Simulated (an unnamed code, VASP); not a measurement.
## Ga24Si13N24O26 (amorphous SiO2 against GaN(10-10), 5.8 A): VASP beside the unnamed code

Aim: how closely do two programs agree when they are given the same cell, functional and k mesh? Of the first pair: The structure shown is the start of the unnamed-code relaxation below; VASP solves that cell, so the two are compared at the walk's first step.

Main program and level: unnamed code; plane waves, with VASP 6.6.1 beside it; PBE.

## (1) Set-up

The cell holds 87 atoms: 24 Ga, 24 N, 13 Si and 26 O. Its edges and angles: a = 10.460 Å, b = 9.630 Å, c = 10.937 Å, α = 90.0°, β = 90.0°, γ = 90.0°. It derives from GaN (4 planes of wurtzite GaN(10-10)). A slab of 4 planes of wurtzite GaN(10-10) (starting lattice constant a = 3.21 A, c = 5.23 A), 10.46 x 9.63 A in plane. 39 atoms (13 Si, 26 O) packed at random between the slab and its periodic image at 2.2 g/cm^3 (a layer of 5.9 A) and pushed apart as soft spheres. Langevin MD at fixed cell with the MACE-MP-0b2 small potential (Batatia et al., arXiv:2401.00096), steps of 1.5 fs: 0.63 ps at 3200 K with the crystal held, 3200 to 1000 K in 1.8 ps with the crystal held, 1000 to 300 K in 0.9 ps with its inner planes held; soft walls kept the melt out of the crystal while it was held. Then all atoms and the cell's height relaxed. The structure's axis is c.

As a file:

```xyz
87
Lattice="10.4600 0.0000 0.0000 0.0000 9.6300 0.0000 0.0000 0.0000 10.9369" Properties=species:S:1:pos:R:3 pbc="T T T"
Ga    0.4307    0.1570    4.2844
Ga    3.1293    0.0160    0.7591
Ga    0.4277    1.6794    1.3520
Ga    2.9808    1.7423    3.3680
Ga    0.3039    3.3901    4.0830
Ga    2.9611    3.2798    0.7273
Ga    0.4364    4.9081    1.2328
Ga    2.9210    4.8827    3.2646
Ga    0.2657    6.5683    3.9549
Ga    2.9979    6.5382    0.3808
Ga    0.4230    8.0496    1.3448
Ga    3.0005    8.0857    3.3494
Ga    5.6556    0.1078    3.9941
Ga    8.1337    0.0218    0.4730
Ga    5.6751    1.6889    1.4048
Ga    8.2835    1.7397    3.3394
Ga    5.5653    3.4426    3.9819
Ga    8.3241    3.3125    0.4524
Ga    5.6004    4.9443    1.1918
Ga    8.2098    5.0312    3.1340
Ga    5.6453    6.3468    4.1950
Ga    8.2632    6.5420    0.4293
Ga    5.6451    8.0781    1.4314
Ga    8.2957    8.1795    3.3134
N     1.2426    9.5990    0.3568
N     3.7534    0.0806    4.2994
N     1.0121    1.7399    3.2559
N     3.7078    1.6645    1.4676
N     1.1279    3.2527    0.5676
N     3.7228    3.3420    3.9993
N     0.9694    4.9566    3.1357
N     3.6721    4.9405    1.3469
N     1.1275    6.5177    0.5164
N     3.4175    6.4479    4.4321
N     1.0664    8.1966    3.2629
N     3.7060    8.0361    1.5536
N     6.2646    0.0656    0.7441
N     8.9965    0.1679    4.0900
N     6.3177    1.7784    3.2990
N     8.9047    1.6941    1.3052
N     6.3233    3.2828    0.3227
N     8.7536    3.5252    4.3506
N     6.2477    4.9598    2.9513
N     8.9062    4.9022    1.3056
N     6.2787    6.5595    0.3314
N     8.8797    6.5430    4.0321
N     6.2574    8.0365    3.3921
N     8.9147    8.0948    1.3718
Si   10.1339    2.5329    8.5654
Si    2.6282    6.6953    6.0130
Si    7.5767    1.6592    7.4447
Si    3.6000    1.7143    8.1850
Si    3.1708    9.5814    5.9608
Si    5.8762    3.2767    9.5831
Si    9.1005    5.1294    8.5446
Si    7.7187    8.4331    8.3064
Si    7.7562    3.9518    5.7873
Si    0.0798    7.4275    7.5698
Si    1.9767    3.9328    6.9604
Si    5.6240    6.4724    9.5915
Si    1.1166    0.1273    9.5677
O     0.9544    3.3910    8.1244
O     1.2140    3.8169    5.5810
O     8.3565    8.9260    9.7006
O     6.3798    7.4691    8.4975
O     8.9782    7.8795    7.3319
O     7.0209    2.4826    6.1552
O     7.0143    2.4013    8.7950
O    10.4023    1.2635    9.5055
O     1.6147    0.4239    5.8301
O     7.1747    0.1005    7.4221
O     6.4011    4.8126    5.4015
O     3.2473    2.9861    7.2599
O     4.0586    6.8694    9.8142
O     4.5272    2.3377    9.3935
O     0.9457    7.1893    6.1165
O     9.2038    1.9429    7.3615
O     0.8420    8.4695    8.5919
O     8.2800    6.0096    9.5700
O     3.3817    8.0376    6.5080
O     9.3042    3.6905    9.4370
O     4.1790    0.7011    7.0476
O     2.6658    5.4357    7.0401
O     2.4870    0.8769    9.0464
O     8.4492    4.6689    7.1012
O     5.6815    4.8371    9.1296
O     0.0404    5.9164    8.2110
```

## (2) the unnamed code: relaxation, PBE

The unnamed code runs on its default PAW (the set named soft_2) files.

The two programs are compared at the cell with which this relaxation starts, whose forces are those of its first step.

input.yaml

```yaml
crystal:
  lattice:
    - [10.46, 0.0, 0.0]
    - [0.0, 9.63, 0.0]
    - [0.0, 0.0, 10.93692]
  atoms:
    - { symbol: Ga, position: [0.04118, 0.0163, 0.39174] }
    - { symbol: "N", position: [0.1188, 0.99678, 0.03262] }
    - { symbol: Ga, position: [0.29917, 0.00166, 0.06941] }
    - { symbol: "N", position: [0.35883, 0.00837, 0.39311] }
    - { symbol: Ga, position: [0.04089, 0.17439, 0.12362] }
    - { symbol: "N", position: [0.09676, 0.18068, 0.2977] }
    - { symbol: Ga, position: [0.28497, 0.18092, 0.30795] }
    - { symbol: "N", position: [0.35447, 0.17285, 0.13419] }
    - { symbol: Ga, position: [0.02905, 0.35204, 0.37332] }
    - { symbol: "N", position: [0.10783, 0.33777, 0.0519] }
    - { symbol: Ga, position: [0.28309, 0.34058, 0.0665] }
    - { symbol: "N", position: [0.35591, 0.34704, 0.36567] }
    - { symbol: Ga, position: [0.04172, 0.50967, 0.11272] }
    - { symbol: "N", position: [0.09268, 0.5147, 0.28671] }
    - { symbol: Ga, position: [0.27925, 0.50703, 0.29849] }
    - { symbol: "N", position: [0.35106, 0.51303, 0.12315] }
    - { symbol: Ga, position: [0.0254, 0.68207, 0.36161] }
    - { symbol: "N", position: [0.10779, 0.67681, 0.04722] }
    - { symbol: Ga, position: [0.28661, 0.67894, 0.03482] }
    - { symbol: "N", position: [0.32672, 0.66956, 0.40524] }
    - { symbol: Ga, position: [0.04044, 0.83589, 0.12296] }
    - { symbol: "N", position: [0.10195, 0.85115, 0.29834] }
    - { symbol: Ga, position: [0.28685, 0.83964, 0.30625] }
    - { symbol: "N", position: [0.3543, 0.83449, 0.14205] }
    - { symbol: Ga, position: [0.54069, 0.01119, 0.36519] }
    - { symbol: "N", position: [0.59891, 0.00681, 0.06804] }
    - { symbol: Ga, position: [0.7776, 0.00226, 0.04325] }
    - { symbol: "N", position: [0.86009, 0.01744, 0.37396] }
    - { symbol: Ga, position: [0.54255, 0.17538, 0.12845] }
    - { symbol: "N", position: [0.60399, 0.18467, 0.30164] }
    - { symbol: Ga, position: [0.79192, 0.18065, 0.30533] }
    - { symbol: "N", position: [0.85131, 0.17592, 0.11934] }
    - { symbol: Ga, position: [0.53206, 0.35749, 0.36408] }
    - { symbol: "N", position: [0.60452, 0.34089, 0.02951] }
    - { symbol: Ga, position: [0.7958, 0.34398, 0.04136] }
    - { symbol: "N", position: [0.83686, 0.36606, 0.39779] }
    - { symbol: Ga, position: [0.53541, 0.51343, 0.10897] }
    - { symbol: "N", position: [0.59729, 0.51504, 0.26985] }
    - { symbol: Ga, position: [0.78488, 0.52245, 0.28655] }
    - { symbol: "N", position: [0.85145, 0.50905, 0.11938] }
    - { symbol: Ga, position: [0.5397, 0.65907, 0.38356] }
    - { symbol: "N", position: [0.60026, 0.68115, 0.0303] }
    - { symbol: Ga, position: [0.78998, 0.67934, 0.03925] }
    - { symbol: "N", position: [0.84892, 0.67944, 0.36867] }
    - { symbol: Ga, position: [0.53968, 0.83885, 0.13088] }
    - { symbol: "N", position: [0.59822, 0.83453, 0.31015] }
    - { symbol: Ga, position: [0.79309, 0.84938, 0.30296] }
    - { symbol: "N", position: [0.85227, 0.84058, 0.12543] }
    - { symbol: Si, position: [0.96882, 0.26302, 0.78316] }
    - { symbol: Si, position: [0.25126, 0.69525, 0.54979] }
    - { symbol: Si, position: [0.72435, 0.1723, 0.68069] }
    - { symbol: Si, position: [0.34417, 0.17802, 0.74838] }
    - { symbol: Si, position: [0.30314, 0.99495, 0.54502] }
    - { symbol: Si, position: [0.56178, 0.34026, 0.87622] }
    - { symbol: Si, position: [0.87003, 0.53265, 0.78126] }
    - { symbol: Si, position: [0.73793, 0.87571, 0.75948] }
    - { symbol: Si, position: [0.74151, 0.41036, 0.52915] }
    - { symbol: Si, position: [0.00763, 0.77129, 0.69213] }
    - { symbol: Si, position: [0.18898, 0.40839, 0.63641] }
    - { symbol: Si, position: [0.53767, 0.67211, 0.87698] }
    - { symbol: Si, position: [0.10675, 0.01322, 0.87481] }
    - { symbol: O, position: [0.09124, 0.35213, 0.74284] }
    - { symbol: O, position: [0.11606, 0.39636, 0.51029] }
    - { symbol: O, position: [0.7989, 0.9269, 0.88696] }
    - { symbol: O, position: [0.60992, 0.77561, 0.77696] }
    - { symbol: O, position: [0.85834, 0.81822, 0.67038] }
    - { symbol: O, position: [0.67121, 0.2578, 0.56279] }
    - { symbol: O, position: [0.67058, 0.24936, 0.80416] }
    - { symbol: O, position: [0.99448, 0.1312, 0.86912] }
    - { symbol: O, position: [0.15437, 0.04402, 0.53307] }
    - { symbol: O, position: [0.68592, 0.01044, 0.67863] }
    - { symbol: O, position: [0.61196, 0.49975, 0.49388] }
    - { symbol: O, position: [0.31045, 0.31008, 0.6638] }
    - { symbol: O, position: [0.38801, 0.71333, 0.89735] }
    - { symbol: O, position: [0.43281, 0.24275, 0.85888] }
    - { symbol: O, position: [0.09041, 0.74655, 0.55925] }
    - { symbol: O, position: [0.8799, 0.20175, 0.67309] }
    - { symbol: O, position: [0.0805, 0.87949, 0.78559] }
    - { symbol: O, position: [0.79159, 0.62405, 0.87502] }
    - { symbol: O, position: [0.3233, 0.83464, 0.59505] }
    - { symbol: O, position: [0.8895, 0.38323, 0.86286] }
    - { symbol: O, position: [0.39952, 0.0728, 0.64439] }
    - { symbol: O, position: [0.25486, 0.56445, 0.6437] }
    - { symbol: O, position: [0.23776, 0.09106, 0.82714] }
    - { symbol: O, position: [0.80776, 0.48483, 0.64929] }
    - { symbol: O, position: [0.54316, 0.50229, 0.83475] }
    - { symbol: O, position: [0.00386, 0.61437, 0.75076] }
kpoints:
  mp_grid: { grid: [1, 1, 1] }
hamiltonian:
  xc: pbe
scf:
  occupations: { method: fermi_dirac, width: 0.025 }
output:
  forces: true
relax:
  f_tol: 0.04
  max_steps: 250
  cell: { fix: [a, b, alpha, beta, gamma] }
```

Run with:

```sh
> dft run input.yaml --threads 4 --pin off --max-ram 8192MiB --backend cpu --events-out ev --progress --plain --runs-dir out
```

Numbers of over 12 decimals in the logs are rounded to 6 here.

The program printed:

```text
Engine: dft, aarch64-unknown-linux-gnu
Pseudopotentials: kind: paw
Pseudopotential: Ga, paw, valence charge 13, recommended cutoff 420 eV (normal), Ga.paw
Pseudopotential: N, paw, valence charge 5, recommended cutoff 420 eV (normal), N.paw
Pseudopotential: Si, paw, valence charge 4, recommended cutoff 420 eV (normal), Si.paw
Pseudopotential: O, paw, valence charge 6, recommended cutoff 420 eV (normal), O.paw
Functional definition: PBE
  parameter kappa = 0.804
  parameter beta = 0.066725
  exchange = pbe_x(kappa = kappa, mu = beta*pi^2/3)
  correlation = pbe_c(beta = beta)
Crystal: 87 atoms, lattice volume = 1101.674 Å³
Basis set: ecut = 420 eV, 21507 PW (Γ), exchange–correlation on 144×144×150 points (8 copies of the dense FFT grid, shifted against one another)
Bands: 407, of which v1, the nominal top of the filled ones, is band 320 counted from 1 (319 counted from 0)
Symmetry: 1 space group operations
Space group: P1 (ITA 1), of the structure as read, at distance tolerance 1.0e-4 Å
k-points: 1
Non-local potential: Ga, projectors of the file, l = 0: 2, l = 1: 2, l = 2: 3, l = 3: 1
Non-local potential: N, projectors of the file, l = 0: 2, l = 1: 2, l = 2: 1
Non-local potential: Si, projectors of the file, l = 0: 2, l = 1: 2, l = 2: 2
Non-local potential: O, projectors of the file, l = 0: 2, l = 1: 2, l = 2: 1
PAW form: soft (Blöchl's): semilocal exchange-correlation on the pseudo side does not see the compensation charge
PAW one-centre angular grid: Ga, 590 points (default); XC on 64 Gauss nodes
PAW one-centre angular grid: N, 110 points (default); XC on 64 Gauss nodes
PAW one-centre angular grid: Si, 110 points (default); XC on 64 Gauss nodes
PAW one-centre angular grid: O, 110 points (default); XC on 64 Gauss nodes
Initial density: superposition of atomic densities (neutral atoms: chi_scale 0, normalization atom), corrected by the library's trained network
Initial wavefunctions: pseudopotential atomic-orbital guess
Functional: x = pbe(κ = 0.804, μ = 0.219515), c = pbe(β = 0.066725)
SCF iter   1: F=—  HF=-123072.309762 eV  |F-HF|=—  |Δ(HF+E_count)|=         —  Δρ=3.92e-3  dr2=2.46e-1  ethr=1.77e-3  ⟨swp⟩=7.0  Hψ=1625  notcnv=0  defer=68
preconditioner: auto → Resta (q_TF=auto, 2.492 Å⁻¹)  ε∞=4.1  [insulator: Δε(μ)=1.177 eV  Ē_g=16.175 eV  σ=0.025 eV  W_gap=1.00  n_scr=286 (ndim 8)  ℏωp=28.3 eV  f_vac=0.110  D(μ)=0.00/eV (n_scr^D=0)  ε∞_Penn≈4.1]
SCF iter   2: F=—  HF=-123072.265061 eV  |F-HF|=—  |Δ(HF+E_count)|=   4.47e-2  Δρ=2.04e-3  dr2=3.82e-2  ethr=3.84e-5  ⟨swp⟩=2.0  Hψ=625  notcnv=0  defer=82
SCF iter   3: F=—  HF=-123072.261697 eV  |F-HF|=—  |Δ(HF+E_count)|=   3.36e-3  Δρ=8.76e-4  dr2=1.18e-2  ethr=5.98e-6  ⟨swp⟩=2.0  Hψ=611  notcnv=0  defer=82
SCF iter   4: F=—  HF=-123072.261058 eV  |F-HF|=—  |Δ(HF+E_count)|=   6.40e-4  Δρ=2.67e-4  dr2=9.80e-4  ethr=1.84e-6  ⟨swp⟩=2.0  Hψ=583  notcnv=0  defer=82
SCF iter   5: F=—  HF=-123072.261126 eV  |F-HF|=—  |Δ(HF+E_count)|=   6.84e-5  Δρ=1.45e-4  dr2=2.67e-4  ethr=1.53e-7  ⟨swp⟩=2.0  Hψ=625  notcnv=0  defer=82
SCF iter   6: F=—  HF=-123072.261173 eV  |F-HF|=—  |Δ(HF+E_count)|=   4.76e-5  Δρ=4.80e-5  dr2=2.90e-5  ethr=4.17e-8  ⟨swp⟩=2.0  Hψ=608  notcnv=0  defer=82
SCF iter   7: F=—  HF=-123072.261893 eV  |F-HF|=—  |Δ(HF+E_count)|=   7.19e-4  Δρ=2.29e-5  dr2=6.98e-6  ethr=4.53e-9  ⟨swp⟩=2.0  Hψ=632  notcnv=0  defer=82
SCF iter   8: F=—  HF=-123072.261895 eV  |F-HF|=—  |Δ(HF+E_count)|=   2.22e-6  Δρ=8.34e-6  dr2=9.67e-7  ethr=1.09e-9  ⟨swp⟩=2.0  Hψ=611  notcnv=0  defer=82
SCF iter   9: F=—  HF=-123072.261895 eV  |F-HF|=—  |Δ(HF+E_count)|=   4.97e-7  Δρ=4.06e-6  dr2=2.20e-7  ethr=1.51e-10  ⟨swp⟩=2.0  Hψ=617  notcnv=0  defer=82
SCF iter  10: F=-123072.261895 eV  HF=-123072.261895 eV  |F-HF|=1.21e-8  |Δ(HF+E_count)|=   7.09e-8  Δρ=1.71e-6  dr2=3.93e-8  ethr=1.56e-11  ⟨swp⟩=4.0  Hψ=1309  notcnv=0
SCF 1 converged in 10 iterations: F = -123072.261895 eV  dr2 = 3.93e-8
  greatest PAW one-centre occupation: 0.996 electrons in one spin orbital (limit 2), on the Ga atom at site 32 (counted from 0), in its partial waves of l = 2
relax step   1: F+E_penalty+E_count = -123072.26189542 eV  Δ(F+E_penalty+E_count) = +0.000e0 eV  max|allowed force component| = 8.717e-1 eV/Å  Δτ_max = 0.0000 Å  P = +0.408 GPa  Ω = 1101.674 Å³  fix = [a, b, alpha, beta, gamma]  reactions: a +0.132, b +0.965 GPa; alpha +1.928, beta -1.628, gamma +1.082 GPa/rad  (10 SCF iters, dr2 threshold 1.00e-7 eV, accepted)
Crystal: 87 atoms, lattice volume = 1096.069 Å³
Basis set: ecut = 420 eV, 21427 PW (Γ), exchange–correlation on 144×144×150 points (8 copies of the dense FFT grid, shifted against one another)
Initial density: handed on by an earlier stage of this run
Initial wavefunctions: those handed on with the density
iter 1 solved again at ethr=4.88e-5 eV; its pass at ethr=3.10e-3 eV (dr2=3.12e-1 eV) is discarded
[...]
atom  70  O      0.00338214    -0.00147708     0.00068623
  atom  71  O     -0.00034044     0.00239324     0.00073323
  atom  72  O     -0.00437244     0.00065928    -0.00289588
  atom  73  O     -0.00639857     0.00373771    -0.00314519
  atom  74  O     -0.00151814     0.00093999     0.00090551
  atom  75  O     -0.00408676    -0.00661388    -0.00066780
  atom  76  O      0.00441734    -0.00124278     0.00031163
  atom  77  O      0.00217664     0.00293996     0.00008119
  atom  78  O      0.00311529     0.00707128     0.00429446
  atom  79  O      0.00020033     0.00150206     0.00101360
  atom  80  O     -0.00060182    -0.00843242    -0.00049033
  atom  81  O      0.00591857     0.00139985     0.00208186
  atom  82  O      0.00194832    -0.00323740     0.00197544
  atom  83  O     -0.00123178     0.00251645     0.00414922
  atom  84  O      0.00114393     0.00490902     0.00284161
  atom  85  O     -0.00224850     0.00269557     0.00280224
  atom  86  O     -0.00055623     0.00328155     0.00185940
  atom  87  O      0.00051732    -0.00259994     0.00148341
  max |Σ_I F_I| component: 1.21e-5 eV/Å
--- Stress (GPa, compression-positive) ---
        0.399585      -0.965030       1.582956
       -0.965029       1.419282      -2.003211
        1.582955      -2.003212      -0.015788
  P = ⅓ Tr σ = 0.6010 GPa (6.010 kbar)
--- Relaxed structure (7 steps of the walk, 7 accepted, 2 SCFs on fresh bases) ---
  F+E_penalty+E_count = -123072.80684892 eV   max|allowed force component| = 1.080e-2 eV/Å   (the final SCF, on the basis selected at the relaxed cell)
  cell:  # Å, volume = 1090.3576 Å³
    - [10.46, 0, 0]
    - [0, 9.63, 0]
    - [0, 0, 10.824578]
  atoms:
    - { symbol: Ga, position: [0.037923, 0.016736, 0.393298] }
    - { symbol: N, position: [0.114578, 0.998472, 0.036431] }
    - { symbol: Ga, position: [0.293405, 0.00583031, 0.074605] }
    - { symbol: N, position: [0.357279, 0.00810333, 0.393685] }
    - { symbol: Ga, position: [0.036934, 0.175972, 0.123722] }
    - { symbol: N, position: [0.095571, 0.181562, 0.301060] }
    - { symbol: Ga, position: [0.282352, 0.185297, 0.316925] }
    - { symbol: N, position: [0.354310, 0.175514, 0.135430] }
    - { symbol: Ga, position: [0.027166, 0.355224, 0.374454] }
    - { symbol: N, position: [0.102119, 0.338633, 0.049579] }
    - { symbol: Ga, position: [0.274695, 0.340213, 0.069968] }
    - { symbol: N, position: [0.352337, 0.350640, 0.374428] }
    - { symbol: Ga, position: [0.043100, 0.513910, 0.109801] }
    - { symbol: N, position: [0.094613, 0.517970, 0.290934] }
    - { symbol: Ga, position: [0.279654, 0.507624, 0.298338] }
    - { symbol: N, position: [0.349961, 0.512174, 0.116372] }
    - { symbol: Ga, position: [0.022282, 0.682785, 0.365649] }
    - { symbol: N, position: [0.105093, 0.679083, 0.038393] }
    - { symbol: Ga, position: [0.284142, 0.677948, 0.028366] }
    - { symbol: N, position: [0.335617, 0.669482, 0.402417] }
    - { symbol: Ga, position: [0.038345, 0.833745, 0.122162] }
    - { symbol: N, position: [0.101345, 0.851110, 0.300610] }
    - { symbol: Ga, position: [0.284990, 0.836937, 0.304376] }
    - { symbol: N, position: [0.353987, 0.835115, 0.136998] }
    - { symbol: Ga, position: [0.537676, 0.011692, 0.359304] }
    - { symbol: N, position: [0.598000, 0.0073962, 0.066521] }
    - { symbol: Ga, position: [0.776740, 0.00122086, 0.044833] }
    - { symbol: N, position: [0.856014, 0.017540, 0.382815] }
    - { symbol: Ga, position: [0.541920, 0.176644, 0.125408] }
    - { symbol: N, position: [0.602134, 0.186034, 0.303807] }
    - { symbol: Ga, position: [0.790349, 0.179194, 0.309782] }
    - { symbol: N, position: [0.849713, 0.175476, 0.119693] }
    - { symbol: Ga, position: [0.528935, 0.359540, 0.366790] }
    - { symbol: N, position: [0.604566, 0.341472, 0.028033] }
    - { symbol: Ga, position: [0.795001, 0.343844, 0.042898] }
    - { symbol: N, position: [0.834869, 0.365185, 0.392154] }
    - { symbol: Ga, position: [0.533924, 0.513580, 0.107075] }
    - { symbol: N, position: [0.597423, 0.515707, 0.268948] }
    - { symbol: Ga, position: [0.786345, 0.525809, 0.284263] }
    - { symbol: N, position: [0.852825, 0.510572, 0.116044] }
    - { symbol: Ga, position: [0.540294, 0.656580, 0.385038] }
    - { symbol: N, position: [0.600166, 0.681650, 0.027279] }
    - { symbol: Ga, position: [0.789782, 0.679840, 0.037306] }
    - { symbol: N, position: [0.846275, 0.677998, 0.377120] }
    - { symbol: Ga, position: [0.539924, 0.838848, 0.127677] }
    - { symbol: N, position: [0.599479, 0.833294, 0.315614] }
    - { symbol: Ga, position: [0.793925, 0.849661, 0.310358] }
    - { symbol: N, position: [0.851213, 0.840391, 0.127816] }
    - { symbol: Si, position: [0.972699, 0.267946, 0.785779] }
    - { symbol: Si, position: [0.256909, 0.689951, 0.549121] }
    - { symbol: Si, position: [0.730456, 0.171803, 0.678851] }
    - { symbol: Si, position: [0.343073, 0.175189, 0.748165] }
    - { symbol: Si, position: [0.301690, 0.988926, 0.547754] }
    - { symbol: Si, position: [0.563992, 0.341818, 0.871636] }
    - { symbol: Si, position: [0.872431, 0.536726, 0.779146] }
    - { symbol: Si, position: [0.741802, 0.877508, 0.757475] }
    - { symbol: Si, position: [0.743280, 0.413041, 0.526985] }
    - { symbol: Si, position: [0.011617, 0.768856, 0.691406] }
    - { symbol: Si, position: [0.185925, 0.403864, 0.637918] }
    - { symbol: Si, position: [0.539180, 0.673310, 0.872995] }
    - { symbol: Si, position: [0.106082, 0.013264, 0.875504] }
    - { symbol: O, position: [0.100557, 0.354730, 0.758586] }
    - { symbol: O, position: [0.089370, 0.390007, 0.527222] }
    - { symbol: O, position: [0.802244, 0.939404, 0.881860] }
    - { symbol: O, position: [0.611326, 0.779477, 0.773770] }
    - { symbol: O, position: [0.862838, 0.815379, 0.669693] }
    - { symbol: O, position: [0.675205, 0.260821, 0.562750] }
    - { symbol: O, position: [0.671172, 0.246112, 0.802844] }
    - { symbol: O, position: [0.996407, 0.131694, 0.867270] }
    - { symbol: O, position: [0.151947, 0.031748, 0.539020] }
    - { symbol: O, position: [0.691659, 0.010004, 0.670076] }
    - { symbol: O, position: [0.608262, 0.499654, 0.499300] }
    - { symbol: O, position: [0.303080, 0.296257, 0.653313] }
    - { symbol: O, position: [0.387504, 0.707423, 0.887086] }
    - { symbol: O, position: [0.430434, 0.252965, 0.853873] }
    - { symbol: O, position: [0.096115, 0.737381, 0.556796] }
    - { symbol: O, position: [0.884944, 0.205780, 0.673805] }
    - { symbol: O, position: [0.083895, 0.878957, 0.784937] }
    - { symbol: O, position: [0.795532, 0.636861, 0.868474] }
    - { symbol: O, position: [0.326538, 0.828881, 0.598718] }
    - { symbol: O, position: [0.886177, 0.386574, 0.862236] }
    - { symbol: O, position: [0.399937, 0.065634, 0.647353] }
    - { symbol: O, position: [0.261228, 0.555000, 0.637972] }
    - { symbol: O, position: [0.243714, 0.086298, 0.836497] }
    - { symbol: O, position: [0.812726, 0.487431, 0.645740] }
    - { symbol: O, position: [0.552770, 0.504255, 0.828247] }
    - { symbol: O, position: [0.00955284, 0.612220, 0.749912] }
```

Run time: 3.6 min. Hardware: 4 threads of Arm Neoverse N1, shared host; peak memory 1.5 GiB.

[end of part 1 of 2]

[Lines on the potential files, build, host, timing and source positions are cut from VASP's logs without a mark.]

[Logs are printed without paths, hosts, clocks, repeated set-up lines and the standing remarks that a program may print on its own settings, such as how far it seeks lower states.]

[Hosts, paths, dates, database ids (printed as entryN), source tags and the programs' standing remarks are cut or masked in the printed files.]

[VASP runs that did not converge can be left out without a line of their own.]
